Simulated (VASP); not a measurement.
# Sr2NiWO6: what each functional gives, and what it costs, part 3 of 3

How does the gap of Sr2NiWO6 depend on the functional? The start is a cell from a database of measured crystal structures.

VASP 6.6.1, plane waves and PAW; the level of theory is named at each step.

Still holding for the runs below: The cell holds one magnetic atom, so no antiferromagnetic order fits into it.

So far, least gap on mesh and path (eV): step 2 (bands, level LDA, k 4×4×4) 0.355; step 4 (bands, level r2SCAN, k 4×4×4) 2.12; step 6 (bands, level AM05, k 4×4×4) 0.540; step 7 (bands, level LAK, k 4×4×4) 2.41; step 10 (bands, level PBEsol + SOC) 0.688.

## 11. Bands with TB-mBJ + SOC

This step: TB-mBJ, spin-orbit coupling, spin-polarised from a ferromagnetic start; plane waves and PAW (Sr_sv, Ni, W, O) (VASP 6.6.1).

Input file INCAR:

```
SYSTEM = Sr2NiWO6
PREC = Accurate
ENCUT = 520
EDIFF = 1E-06
NELM = 150
ISMEAR = 0
SIGMA = 0.02
LREAL = .FALSE.
ALGO = Normal
METAGGA = MBJ
LASPH = .TRUE.
LNONCOLLINEAR = .TRUE.
MAGMOM = 0 0 0 0 0 0 0.577 0.577 0.577 0 0 0 0 0 0 0 0 0 0 0 0 0 0 0 0 0 0 0 0 0
NBANDS = 92
GGA_COMPAT = .FALSE.
LSORBIT = .TRUE.
LORBMOM = .TRUE.
ISYM = -1
LMAXMIX = 4
LORBIT = 11
LWAVE = .FALSE.
LCHARG = .FALSE.
KPAR = 8
```

Input file POSCAR:

```
Sr2NiWO6
1.0
   -2.7785500000      2.7785500000      3.9565500000
    2.7785500000     -2.7785500000      3.9565500000
    2.7785500000      2.7785500000     -3.9565500000
Sr Ni W O
2 1 1 6
Direct
    0.7500000000      0.2500000000      0.5000000000
    0.2500000000      0.7500000000      0.5000000000
    0.0000000000      0.0000000000      0.0000000000
    0.5000000000      0.5000000000      0.0000000000
    0.2270000000      0.2890000000      0.5160000000
    0.2890000000      0.7730000000      0.0620000000
    0.7730000000      0.7110000000      0.4840000000
    0.7110000000      0.2270000000      0.9380000000
    0.2550000000      0.2550000000      0.0000000000
    0.7450000000      0.7450000000      0.0000000000
```

Input file KPOINTS:

```
Automatic mesh
0
Gamma
5 5 5
0 0 0
```

Input file KPOINTS_OPT:

```
Line mode
12
Line-mode
Reciprocal
  0.00000000   0.00000000   0.00000000 GAMMA
  0.00000000   0.00000000   0.50000000 X

  0.00000000   0.00000000   0.50000000 X
 -0.24658867   0.24658867   0.50000000 Y

 -0.24658867   0.24658867   0.50000000 Y
 -0.37329434   0.37329434   0.37329434 S

 -0.37329434   0.37329434   0.37329434 S
  0.00000000   0.00000000   0.00000000 GAMMA

  0.00000000   0.00000000   0.00000000 GAMMA
  0.50000000   0.50000000  -0.50000000 Z

  0.50000000   0.50000000  -0.50000000 Z
  0.37329434   0.62670566  -0.37329434 S1

  0.37329434   0.62670566  -0.37329434 S1
  0.00000000   0.50000000   0.00000000 N

  0.00000000   0.50000000   0.00000000 N
  0.25000000   0.25000000   0.25000000 P

  0.25000000   0.25000000   0.25000000 P
  0.50000000   0.50000000  -0.24658867 Y1

  0.50000000   0.50000000  -0.24658867 Y1
  0.50000000   0.50000000  -0.50000000 Z

  0.00000000   0.00000000   0.50000000 X
  0.25000000   0.25000000   0.25000000 P
```

PAW data sets: Sr_sv, Ni, W and O (PBE family, release 64).

The run is started by

```sh
$ mpirun -np 8 vasp_ncl
```

Wall time 36 min (8 MPI ranks of Intel Xeon 6975P-C (Granite Rapids), shared host); peak memory 25 GiB.

Electronic bands along the path, in eV, zero at the valence-band top; v1 is the highest filled band, c1 the lowest empty one:

| point | v4 | v3 | v2 | v1 | c1 | c2 | c3 | c4 |
| --- | --- | --- | --- | --- | --- | --- | --- | --- |
| Γ | -1.05 | -1.01 | -0.85 | -0.84 | 3.06 | 3.07 | 3.09 | 3.15 |
| 0.45 of the way | -0.86 | -0.61 | -0.50 | -0.47 | 3.08 | 3.10 | 3.29 | 3.30 |
| X | -0.71 | -0.59 | -0.33 | -0.25 | 3.07 | 3.10 | 3.59 | 3.60 |
| 0.45 of the way | -0.71 | -0.61 | -0.37 | -0.26 | 3.11 | 3.14 | 3.55 | 3.56 |
| Y | -0.61 | -0.52 | -0.50 | -0.27 | 3.24 | 3.26 | 3.42 | 3.43 |
| 0.45 of the way | -0.67 | -0.59 | -0.42 | -0.28 | 3.22 | 3.25 | 3.44 | 3.45 |
| S | -0.71 | -0.64 | -0.35 | -0.32 | 3.18 | 3.21 | 3.49 | 3.50 |
| 0.45 of the way | -0.64 | -0.57 | -0.54 | -0.18 | 3.16 | 3.18 | 3.25 | 3.27 |
| Γ | -1.05 | -1.01 | -0.85 | -0.84 | 3.06 | 3.07 | 3.09 | 3.15 |
| 0.45 of the way | -0.92 | -0.54 | -0.51 | -0.36 | 3.08 | 3.17 | 3.25 | 3.26 |
| Z | -0.71 | -0.69 | -0.28 | -0.26 | 3.06 | 3.15 | 3.61 | 3.62 |
| 0.45 of the way | -0.72 | -0.70 | -0.29 | -0.27 | 3.09 | 3.17 | 3.58 | 3.59 |
| S1 | -0.71 | -0.64 | -0.35 | -0.32 | 3.18 | 3.21 | 3.49 | 3.50 |
| 0.55 of the way | -0.48 | -0.43 | -0.35 | -0.23 | 3.19 | 3.20 | 3.31 | 3.33 |
| N | -0.54 | -0.49 | -0.13 | 0.00 | 3.11 | 3.12 | 3.25 | 3.27 |
| 0.45 of the way | -0.53 | -0.47 | -0.39 | -0.20 | 3.18 | 3.19 | 3.33 | 3.34 |
| P | -0.59 | -0.51 | -0.49 | -0.31 | 3.24 | 3.25 | 3.40 | 3.42 |
| 0.45 of the way | -0.67 | -0.57 | -0.36 | -0.34 | 3.14 | 3.17 | 3.49 | 3.51 |
| Y1 | -0.64 | -0.52 | -0.48 | -0.28 | 3.25 | 3.26 | 3.42 | 3.43 |
| 0.45 of the way | -0.77 | -0.68 | -0.34 | -0.28 | 3.15 | 3.21 | 3.52 | 3.54 |
| Z | -0.71 | -0.69 | -0.28 | -0.26 | 3.06 | 3.15 | 3.61 | 3.62 |
| jump to X | -0.71 | -0.59 | -0.33 | -0.25 | 3.07 | 3.10 | 3.59 | 3.60 |
| 0.45 of the way | -0.75 | -0.59 | -0.35 | -0.28 | 3.12 | 3.14 | 3.54 | 3.55 |
| P | -0.59 | -0.51 | -0.49 | -0.31 | 3.24 | 3.25 | 3.40 | 3.42 |

Of the projections kept (Sr, Ni, W, O), the largest for each band there; the rest of the weight can lie on other orbitals:

| point | v4 | v3 | v2 | v1 | c1 | c2 | c3 | c4 |
| --- | --- | --- | --- | --- | --- | --- | --- | --- |
| Γ | O 0.79 | Ni 0.78 | Ni 0.53 | Ni 0.58 | W 0.70 | W 0.70 | W 0.68 | W 0.71 |
| X | Ni 0.68 | Ni 0.63 | Ni 0.74 | Ni 0.76 | W 0.77 | W 0.76 | W 0.69 | W 0.70 |
| Y | Ni 0.56 | Ni 0.75 | Ni 0.75 | Ni 0.76 | W 0.74 | W 0.75 | W 0.73 | W 0.73 |
| S | Ni 0.70 | Ni 0.61 | Ni 0.76 | Ni 0.76 | W 0.74 | W 0.76 | W 0.72 | W 0.72 |
| Γ | O 0.79 | Ni 0.78 | Ni 0.53 | Ni 0.58 | W 0.70 | W 0.70 | W 0.68 | W 0.71 |
| Z | Ni 0.68 | Ni 0.69 | Ni 0.75 | Ni 0.76 | W 0.72 | W 0.77 | W 0.71 | W 0.71 |

The gap is 3.06 eV, indirect, from N to Z.

The path shows an indirect gap of 3.06 eV (valence top at N, conduction bottom at Z). The least direct gap is 3.11 eV.

## 12. The ladder as a table

This step: ladder of functionals on one cell; plane waves and PAW (VASP 6.6.1).

This step runs nothing: it gathers the runs above.

A gap of 0 means none; cost is the wall time of each run, as given at its step, times its ranks, without the set-up around it; direct gaps are within one spin. Results by level, by row:

| level | gap (eV) | least direct gap (eV) | pressure (GPa) | largest site moment (μB) | cost (core minutes) |
| --- | --- | --- | --- | --- | --- |
| LDA | 0.355 | 0.558 | -6.58 | 1.538 | 22.4 |
| PBEsol | 0.72 | 0.87 | -1.77 | 1.57 | 21.2 |
| r2SCAN | 2.125 | 2.288 | -0.18 | 1.683 | 51.2 |
| AM05 | 0.54 | 0.66 | -1.25 | 1.558 | 20.7 |
| LAK | 2.412 | 2.556 | 4.47 | 1.715 | 62 |
| PBEsol + SOC | 0.688 | 0.844 | -1.84 | - | 130 |
| TB-mBJ + SOC | 3.056 | 3.113 | - | - | 289 |

## 13. Summary of results

| Quantity | Value |
| --- | --- |
| gap, LDA | 0.355 eV |
| gap, PBEsol | 0.720 eV |
| gap, r2SCAN | 2.12 eV |
| gap, AM05 | 0.540 eV |
| gap, LAK | 2.41 eV |
| gap, PBEsol + SOC | 0.688 eV |
| gap, TB-mBJ + SOC | 3.06 eV |

**Reading.** For Sr2NiWO6, without spin-orbit coupling, the functional decides between a gap of 0.355 eV (LDA) and 2.41 eV (LAK), while across these levels the cost spans a factor of 3.0. Spin-orbit coupling changes the PBEsol gap by -0.03 eV (the two runs use different meshes). All levels use one geometry, and one mesh but for spin-orbit runs, kept coarse to afford the hybrids, so no gap here is fully converged. Costs come from a shared host. Not obtained: TB-mBJ, because the run did not converge. Not obtained: HSE06, because the run hit its time limit. Only ferromagnetic starts were used, while the crystal orders antiferromagnetically, so what depends on the order belongs to another state. These are single-particle gaps of a static lattice, without excitons or temperature. The cell holds one magnetic atom, so all runs start ferromagnetic whatever order the crystal takes, and the gap depends on that order.

[Lines on the potential files, build, host, timing and source positions are cut from VASP's logs without a mark.]

[Logs are printed without paths, hosts, clocks, repeated set-up lines and the standing remarks that a program may print on its own settings, such as how far it seeks lower states.]

[Hosts, paths, dates, database ids (printed as entryN), source tags and the programs' standing remarks are cut or masked in the printed files.]

[A measured line is paired with the nearest computed mode of its activity, which favours agreement.]

[In band tables of VASP the shares of atoms and orbitals are scaled to a sum of 1 inside the atoms' spheres.]
